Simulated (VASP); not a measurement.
# Driving VASP from ASE on Bi2TeSe2 (Skippenite), part 4 of 4

Do ASE scripts that read Bi2TeSe2 (Skippenite) from different structure formats give one answer, and do several routes find one equilibrium volume? All runs use r2SCAN. Left out of this account: 1 further run (self-consistent run: a reference on another mesh). The start is a cell from a database of measured crystal structures.

VASP 6.6.1; r2SCAN; plane waves and PAW (Bi_d, Te, Se).

So far. Step 4 (Full relaxation (r2SCAN, through ASE)): It ends with a largest force of 0.008 eV/Å and a pressure of 0.00 GPa. Step 5 (Equation of state by an ASE loop (r2SCAN)): The minimum lies outside the volumes of the loop, so the fit is an extrapolation and is not used; the loop should be centred on a relaxed cell.

**6. BFGS in ASE (r2SCAN)**

Here ASE drives the relaxation and calls VASP for forces and stress at each step.

File run.py:

```python
import numpy as np
from ase.calculators.vasp import Vasp
from ase import Atoms
from ase.optimize import BFGS
from ase.filters import FrechetCellFilter

atoms = Atoms(['Bi', 'Bi', 'Te', 'Se', 'Se'],
              cell=[[2.0915, 3.62258426, 0.0], [-2.0915, 3.62258426, 0.0], [0.0, -2.41505618, 9.71233333]],
              scaled_positions=[[0.39806, 0.39806, 0.19418], [0.60194, 0.60194, 0.80582], [0.0, 0.0, 0.0], [0.2116, 0.2116, 0.6348], [0.7884, 0.7884, 0.3652]],
              pbc=True)

calc = Vasp(
    xc='r2scan',
    pp='PBE',
    prec='Accurate',
    encut=400,
    ediff=1e-06,
    nelm=100,
    ismear=-1,
    sigma=0.05,
    lreal=False,
    algo='Normal',
    lasph=True,
    nbands=30,
    lorbit=11,
    lwave=False,
    lcharg=False,
    kpar=4,
    isif=2,
    pp_version='64',
    setups={'Bi': '_d', 'Te': '', 'Se': ''},
    kpts=(7, 7, 7),
    gamma=True,
    txt='vasp.out',
)
atoms.calc = calc

BFGS(FrechetCellFilter(atoms)).run(fmax=0.02, steps=30)
print("cell (A, degrees):", np.round(atoms.cell.cellpar(), 4))
print("volume (A^3):", round(atoms.get_volume(), 4))
print("energy (eV):", round(atoms.get_potential_energy(), 6))
print("Fermi level (eV):", round(calc.get_fermi_level(), 4))
print("forces (eV/A):")
print(np.round(atoms.get_forces(), 4))
print("stress (GPa, Voigt, tension positive):", np.round(atoms.get_stress() * 160.21766, 3))
```

Potentials, in the order of the species: Bi_d, Te and Se (PBE family, release 64).

Started as:

```
export ASE_VASP_COMMAND="mpirun -np 4 vasp_std"
python run.py
```

Log:

```text
Step     Time          Energy          fmax
BFGS:    0 --:--:--     -172.246242        2.040732
BFGS:    1 --:--:--     -172.386387        1.653846
BFGS:    2 --:--:--     -172.693075        0.500154
BFGS:    3 --:--:--     -172.705140        0.420331
BFGS:    4 --:--:--     -172.727532        0.179996
BFGS:    5 --:--:--     -172.733026        0.102777
BFGS:    6 --:--:--     -172.734090        0.045454
BFGS:    7 --:--:--     -172.734190        0.047400
BFGS:    8 --:--:--     -172.734336        0.050657
BFGS:    9 --:--:--     -172.734732        0.053782
BFGS:   10 --:--:--     -172.735612        0.059697
BFGS:   11 --:--:--     -172.737030        0.070261
BFGS:   12 --:--:--     -172.738394        0.042130
BFGS:   13 --:--:--     -172.738969        0.025602
BFGS:   14 --:--:--     -172.739083        0.020334
BFGS:   15 --:--:--     -172.739161        0.019564
cell (A, degrees): [  4.2517   4.2517  10.4566 101.7301 101.7301  60.    ]
volume (A^3): 159.1267
energy (eV): -172.73916
Fermi level (eV): 4.8655
forces (eV/A):
[[ 0.      0.     -0.0187]
 [ 0.     -0.      0.0187]
 [ 0.     -0.      0.    ]
 [ 0.     -0.      0.0136]
 [ 0.      0.     -0.0136]]
stress (GPa, Voigt, tension positive): [-0.081 -0.081  0.068 -0.    -0.    -0.   ]
```

Run time: 34 min. Hardware: 4 MPI ranks of Intel Xeon Platinum 8259CL at 2.50GHz (Skylake/Cascade Lake), shared host; peak memory 1.2 GiB.

The INCAR that ASE wrote:

```
ENCUT = 400.000000
SIGMA = 0.050000
EDIFF = 1.00e-06
ALGO = Normal
METAGGA = R2SCAN
PREC = Accurate
ISIF = 2
ISMEAR = -1
KPAR = 4
LORBIT = 11
NBANDS = 30
NELM = 100
LASPH = .TRUE.
LCHARG = .FALSE.
LWAVE = .FALSE.
LREAL = .FALSE.
```

The KPOINTS that ASE wrote:

```
KPOINTS created by Atomic Simulation Environment
0
Gamma
7 7 7
0 0 0
```

VASP's own log, vasp.out (the last of its runs):

```text
[... set-up lines as in an earlier step ...]
 entering main loop
       N       E                     dE             d eps       ncg     rms          rms(c)
DAV:   1     0.265641391495E+03    0.26564E+03   -0.19984E+04  2640   0.135E+03
DAV:   2    -0.136446881588E+03   -0.40209E+03   -0.38894E+03  2894   0.376E+02
DAV:   3    -0.181629434711E+03   -0.45183E+02   -0.43423E+02  3424   0.144E+02
DAV:   4    -0.183451298155E+03   -0.18219E+01   -0.18122E+01  3244   0.313E+01
DAV:   5    -0.183505427428E+03   -0.54129E-01   -0.54094E-01  3598   0.520E+00    0.548E+00
DAV:   6    -0.172653534273E+03    0.10852E+02   -0.34722E+00  3264   0.226E+01    0.437E+00
DAV:   7    -0.172705594379E+03   -0.52060E-01   -0.60349E-01  2988   0.382E+00    0.234E+00
DAV:   8    -0.172733226102E+03   -0.27632E-01   -0.86045E-02  3232   0.240E+00    0.893E-01
DAV:   9    -0.172738914946E+03   -0.56888E-02   -0.14348E-02  3026   0.888E-01    0.380E-01
DAV:  10    -0.172738731753E+03    0.18319E-03   -0.26484E-03  3096   0.390E-01    0.221E-01
DAV:  11    -0.172739160816E+03   -0.42906E-03   -0.72032E-04  2832   0.160E-01    0.855E-02
DAV:  12    -0.172739137040E+03    0.23776E-04   -0.50866E-05  3248   0.508E-02    0.255E-02
DAV:  13    -0.172739160356E+03   -0.23316E-04   -0.45405E-05  2814   0.386E-02    0.133E-02
DAV:  14    -0.172739160613E+03   -0.25627E-06   -0.22960E-06  2286   0.127E-02
   1 F= -.17273916E+03 E0= -.17273916E+03  d E =-.754465E-06
```

Parts of OUTCAR (step 6):

```text
   ENCUT  =  400.0 eV  29.40 Ry    5.42 a.u.   6.93  6.93 17.05*2*pi/ulx,y,z

   NELECT =      48.0000    total number of electrons

 E-fermi :   4.8655

 k-point     1 :       0.0000    0.0000    0.0000
  band No.  band energies     occupation
    ...
     20       2.6583      2.00000
     21       2.6583      2.00000
     22       3.8679      2.00000
     23       3.8679      2.00000
     24       4.3103      1.99997
     25       5.4232      0.00003
     26       6.0379      0.00000
     27       6.0379      0.00000
     28       6.9950      0.00000
     29       7.2205      0.00000
    ...

  Total        0.0803302      0.0803302     -0.0676944     -0.0000000      0.0000000      0.0000000
  in kB        0.8088101      0.8088101     -0.6815860     -0.0000000      0.0000000      0.0000000
  external PRESSURE =       0.3120114 kB  Pullay stress =       0.0000000 kB

 POSITION                                       TOTAL-FORCE (eV/Angst)
 -----------------------------------------------------------------------------------
      0.00000      2.45473      2.13528         0.000000      0.000000     -0.018694
      0.00000      2.45473      8.02915         0.000000     -0.000000      0.018694
      0.00000      0.00000      0.00000         0.000000     -0.000000      0.000000
      0.00000     -0.00000      6.52926         0.000000     -0.000000      0.013573
      0.00000      4.90946      3.63517         0.000000      0.000000     -0.013573
 -----------------------------------------------------------------------------------
    total drift:                               -0.000000     -0.000000      0.000000

  FREE ENERGIE OF THE ION-ELECTRON SYSTEM (eV)
  ---------------------------------------------------
  free  energy   TOTEN  =      -172.7391606126 eV

  energy  without entropy=     -172.7391598581  energy(sigma->0) =     -172.73916024

[... 3 parts as in an earlier step ...]

[... 13 further parts left out ...]
```

This step gave:

| Property | Result |
| --- | --- |
| optimizer steps | 15 |
| volume after bfgs | 31.83 Å³/atom |

**7. Side by side**

| run | atoms | mesh | energy (eV/atom) | pressure (GPa) |
| --- | --- | --- | --- | --- |
| ASE, structure read from a POSCAR | 5 | 7×7×7 | -34.44925 | 3.784 |
| ASE, structure read from a CIF with its space group | 15 | 6×6×1 | -34.45011 | 3.759 |

**8. Total energy, forces and stress (r2SCAN, through ASE), changed input**

This run is made with a changed input; what comes of it follows.

run.py, as its differences from that of step 6:

```diff
@@ -3,4 +3,3 @@
 from ase import Atoms
-from ase.optimize import BFGS
-from ase.filters import FrechetCellFilter
+from ase.dft.bandgap import bandgap
 
@@ -17,3 +16,3 @@
     ediff=1e-06,
-    nelm=100,
+    nelm=88,
     ismear=-1,
@@ -21,3 +20,3 @@
     lreal=False,
-    algo='Normal',
+    algo='Damped',
     lasph=True,
@@ -29,2 +28,3 @@
     isif=2,
+    time=8.0,
     pp_version='64',
@@ -37,5 +37,2 @@
 
-BFGS(FrechetCellFilter(atoms)).run(fmax=0.02, steps=30)
-print("cell (A, degrees):", np.round(atoms.cell.cellpar(), 4))
-print("volume (A^3):", round(atoms.get_volume(), 4))
 print("energy (eV):", round(atoms.get_potential_energy(), 6))
@@ -45 +42,3 @@
 print("stress (GPa, Voigt, tension positive):", np.round(atoms.get_stress() * 160.21766, 3))
+gap, p1, p2 = bandgap(calc, direct=False)
+print("gap on the mesh (eV):", round(gap, 4))
```

Log:

```text
energy (eV): 2069.455965
Fermi level (eV): 42.3055
forces (eV/A):
[[    0.        -0.      1189.9965]
 [    0.         0.     -1189.9965]
 [    0.         0.         0.    ]
 [    0.         0.      -831.545 ]
 [    0.        -0.       831.545 ]]
stress (GPa, Voigt, tension positive): [-4218.491 -4218.491  5160.232    -0.        0.       -0.   ]
gap on the mesh (eV): 0.0
```

Wall time 4.5 min (4 MPI ranks); peak memory 1.6 GiB.

ASE turned this into the INCAR:

```
ENCUT = 400.000000
SIGMA = 0.050000
TIME = 8.000000
EDIFF = 1.00e-06
ALGO = Damped
METAGGA = R2SCAN
PREC = Accurate
ISIF = 2
ISMEAR = -1
KPAR = 4
LORBIT = 11
NBANDS = 30
NELM = 88
LASPH = .TRUE.
LCHARG = .FALSE.
LWAVE = .FALSE.
LREAL = .FALSE.
```

The KPOINTS that ASE wrote:

```
KPOINTS created by Atomic Simulation Environment
0
Gamma
7 7 7
0 0 0
```

VASP's own log, vasp.out:

```text
[... set-up lines as in an earlier step ...]
 entering main loop
       N       E                     dE             d eps       ncg     rms           ort
DAV:   1     0.449004107594E+03    0.44900E+03   -0.18178E+04  1320   0.145E+03
DAV:   2     0.113310441191E+02   -0.43767E+03   -0.42417E+03  1320   0.462E+02
DAV:   3    -0.125380346285E+03   -0.13671E+03   -0.13148E+03  1320   0.272E+02
DAV:   4    -0.171790837648E+03   -0.46410E+02   -0.45055E+02  1320   0.151E+02
[...]
DMP:  25     0.214583136444E+04   -0.42484E+04   -0.85604E+05  1320   0.103E+05  -0.108E+04
DMP:  26     0.618242904911E+04    0.40366E+04    0.49750E+08  1320  -0.561E+07   0.182E+07
DMP:  27     0.206945543692E+04   -0.41130E+04    0.71413E+08  1320  -0.806E+07   0.260E+07
 hard stop encountered!  aborting job ...
 -----------------------------------------------------------------------------
|                                                                             |
|           W    W    AA    RRRRR   N    N  II  N    N   GGGG   !!!           |
|           W    W   A  A   R    R  NN   N  II  NN   N  G    G  !!!           |
|           W    W  A    A  R    R  N N  N  II  N N  N  G       !!!           |
|           W WW W  AAAAAA  RRRRR   N  N N  II  N  N N  G  GGG   !            |
|           WW  WW  A    A  R   R   N   NN  II  N   NN  G    G                |
|           W    W  A    A  R    R  N    N  II  N    N   GGGG   !!!           |
|                                                                             |
|     The electronic self-consistency was not achieved in the given           |
|     number of steps (NELM). The forces and other quantities evaluated       |
|     might not be reliable so examine the results carefully. If you find     |
|     spurious results, we suggest increasing NELM, if you were close to      |
|     convergence or switching to a different ALGO or adjusting the           |
|     density mixing parameters otherwise.                                    |
|                                                                             |
 -----------------------------------------------------------------------------

 soft stop encountered!  aborting job ...
   1 F= 0.20694554E+04 E0= 0.20694564E+04  d E =-.197085E-02
 deleting file STOPCAR
```

The run was stopped at its time limit, by a STOPCAR file.

The fault in the input: damping step far too long (ALGO = "Damped" and TIME = 8.0). Lower TIME to 0.4 or under.

**9. Results**

| Property | Result |
| --- | --- |
| energy, ASE, structure read from a POSCAR | -34.44925 eV/atom |
| energy, ASE, structure read from a CIF with its space group | -34.45011 eV/atom |
| volume from VASP's own relaxation | 31.75 Å³/atom |
| volume from BFGS in ASE | 31.83 Å³/atom |

With the structure read from a CIF with its space group, ASE's run differs from the first script by -0.9 meV an atom, on the larger cell and its own mesh. The volume loop around the listed cell missed the minimum and gave no usable fit. The routes to the equilibrium volume agree within 0.24 %. VASP's relaxation keeps the plane waves of its start, while ASE starts VASP afresh at each cell, and a loop at fixed shape can't relax anything but the volume. The bonds form layers, and without a dispersion term the spacing between them, and what depends on it, is unreliable.

[Lines on the potential files, build, host, timing and source positions are cut from VASP's logs without a mark.]

[Logs are printed without paths, hosts, clocks, repeated set-up lines and the standing remarks that a program may print on its own settings, such as how far it seeks lower states.]

[Hosts, paths, dates, database ids (printed as entryN), source tags and the programs' standing remarks are cut or masked in the printed files.]

[A measured line is paired with the nearest computed mode of its activity, which favours agreement.]

[In band tables of VASP the shares of atoms and orbitals are scaled to a sum of 1 inside the atoms' spheres.]
